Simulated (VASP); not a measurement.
A run of VASP 6.6.1 is set up as follows.

The input INCAR:

```
SYSTEM = MgSc
PREC     = Accurate       ! precision mode
ENCUT    = 520            ! plane-wave cutoff, eV
EDIFF    = 1E-6           ! SCF threshold, eV
ISMEAR   = 0              ! smearing method
SIGMA    = 0.1            ! smearing width, eV
LREAL    = .FALSE.        ! projectors in reciprocal space
LASPH    = .TRUE.         ! aspherical terms in the spheres
NELM     = 100            ! most SCF steps
ALGO     = Fast           ! electronic algorithm
ISIF     = 2              ! what is computed and relaxed
LWAVE    = .FALSE.        ! write WAVECAR
LCHARG   = .FALSE.        ! write CHGCAR
GGA      = PE             ! functional
NBANDS   = 14             ! bands
```

The input KPOINTS:

```
Automatic mesh
0
G
  15 15 15
  0 0 0
```

File POSCAR:

```
MgSc
1.0
    1.7623911346      1.0175169960      4.5337780627
   -1.7623911346      1.0175169960      4.5337780627
    0.0000000000     -2.0350339920      4.5337780627
Mg Sc
1 1
Direct
    0.5000000000      0.5000000000      0.5000000000
    0.0000000000      0.0000000000      0.0000000000
```

Potentials or basis: VASP PAW PBE potentials, release 64 (Mg, Sc_sv).

Launch:

```bash
$ cat potpaw_PBE.64/Mg/POTCAR potpaw_PBE.64/Sc_sv/POTCAR > POTCAR
$ mpirun -np 1 vasp_std > vasp.out
```

(1) Predict the band gap on the k mesh.

(2) What does it give for the pressure?

Answers

(1) none (metal or under the smearing width).

(2) 0.4 GPa.

Cost: the PBE single point behind this (2 atoms in its input) took 5.3 min of wall time on one MPI rank of AMD EPYC 9R45 (Zen 5). The host was shared, so the time is rough.
